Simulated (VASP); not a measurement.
Input of a VASP 6.6.1 run:

INCAR

```
SYSTEM = VCrO4
  PREC = Accurate
  ENCUT = 520
  EDIFF = 1E-6
  ISMEAR = 0
  SIGMA = 0.01
  LREAL = Auto
  LASPH = .True.
  NELM = 150
  ALGO = Normal
  ISIF = 2
  LWAVE = .False.
  LCHARG = .False.
  ISPIN = 2
  MAGMOM = 0 0 0 0 0 0 0 0 2.4 2.4 2.4 2.4 -2.4 -2.4 -2.4 -2.4 0 0 0 0 0 0 0 0 0 0 0 0 0 0 0 0 0 0 0 0 0 0 0 0 0 0 0 0 0 0 0 0
  LORBIT = 11
  LMAXMIX = 4
  LDAU = .True.
  LDAUTYPE = 2
  LDAUL = 2 2 -1
  LDAUU = 4 4 0
  LDAUJ = 0 0 0
  LDAUPRINT = 1
  GGA = PS
  IBRION = 2
  NSW = 80
  EDIFFG = -0.025
  NCORE = 4
```

Contents of KPOINTS:

```
Automatic mesh
0
Gamma
  1 1 1
  0 0 0
```

File POSCAR:

```
VCrO4
1.0
    0.0000000000      8.2741084100      6.0410801900
    5.5593697300     -0.0000002300      6.0410805100
    5.5593697300      8.2741086400     -0.0000003200
V Cr O
8 8 32
Direct
    0.0527600000      0.6972400000      0.3027600000
    0.0527600000      0.6972400000      0.8027600000
    0.5527600000      0.1972400000      0.3027600000
    0.5527600000      0.1972400000      0.8027600000
    0.4472400000      0.8027600000      0.1972400000
    0.4472400000      0.8027600000      0.6972400000
    0.9472400000      0.3027600000      0.1972400000
    0.9472400000      0.3027600000      0.6972400000
    0.0000000000      0.0000000000      0.0000000000
    0.0000000000      0.0000000000      0.5000000000
    0.5000000000      0.5000000000      0.0000000000
    0.5000000000      0.5000000000      0.5000000000
    0.2500000000      0.2500000000      0.2500000000
    0.2500000000      0.2500000000      0.7500000000
    0.7500000000      0.7500000000      0.2500000000
    0.7500000000      0.7500000000      0.7500000000
    0.2532510000      0.9967480000      0.2685160000
    0.2532510000      0.9967480000      0.7685160000
    0.7532510000      0.4967480000      0.2685160000
    0.7532510000      0.4967480000      0.7685160000
    0.2467490000      0.5032520000      0.2314840000
    0.2467490000      0.5032520000      0.7314840000
    0.7467490000      0.0032520000      0.2314840000
    0.7467490000      0.0032520000      0.7314840000
    0.4814850000      0.2685160000      0.4967480000
    0.4814850000      0.2685160000      0.9967480000
    0.9814850000      0.7685160000      0.4967480000
    0.9814850000      0.7685160000      0.9967480000
    0.0185150000      0.2314840000      0.0032520000
    0.0185150000      0.2314840000      0.5032520000
    0.5185150000      0.7314840000      0.0032520000
    0.5185150000      0.7314840000      0.5032520000
    0.1168950000      0.3528680000      0.1471320000
    0.1168950000      0.3528680000      0.6471320000
    0.6168950000      0.8528680000      0.1471320000
    0.6168950000      0.8528680000      0.6471320000
    0.1028680000      0.8668950000      0.1331050000
    0.1028680000      0.8668950000      0.6331050000
    0.6028680000      0.3668950000      0.1331050000
    0.6028680000      0.3668950000      0.6331050000
    0.3831050000      0.1471320000      0.3528680000
    0.3831050000      0.1471320000      0.8528680000
    0.8831050000      0.6471320000      0.3528680000
    0.8831050000      0.6471320000      0.8528680000
    0.3971320000      0.6331050000      0.3668950000
    0.3971320000      0.6331050000      0.8668950000
    0.8971320000      0.1331050000      0.3668950000
    0.8971320000      0.1331050000      0.8668950000
```

Potentials or basis: VASP PAW PBE potentials, release 64 (V_sv, Cr_pv, O).

The run is started by

```sh
$ cat potpaw_PBE.64/V_sv/POTCAR potpaw_PBE.64/Cr_pv/POTCAR potpaw_PBE.64/O/POTCAR > POTCAR
$ mpirun -np 4 vasp_gam > vasp.out
```

(1) Estimate the site moments.

(2) What does it give for the energy gained by relaxing?

Results:

(1) V +0.00; Cr +2.89, -2.89; O +0.00, +0.03, -0.03 μB.

(2) 2.1 meV/atom.

Caveat: the k points lie up to 0.86 Å⁻¹ apart.

The PBEsol+U relaxation behind this (48 atoms in its input) took 12 min on 4 MPI ranks of AMD EPYC 7R43 (Zen 3). The host was shared, so the time is rough.
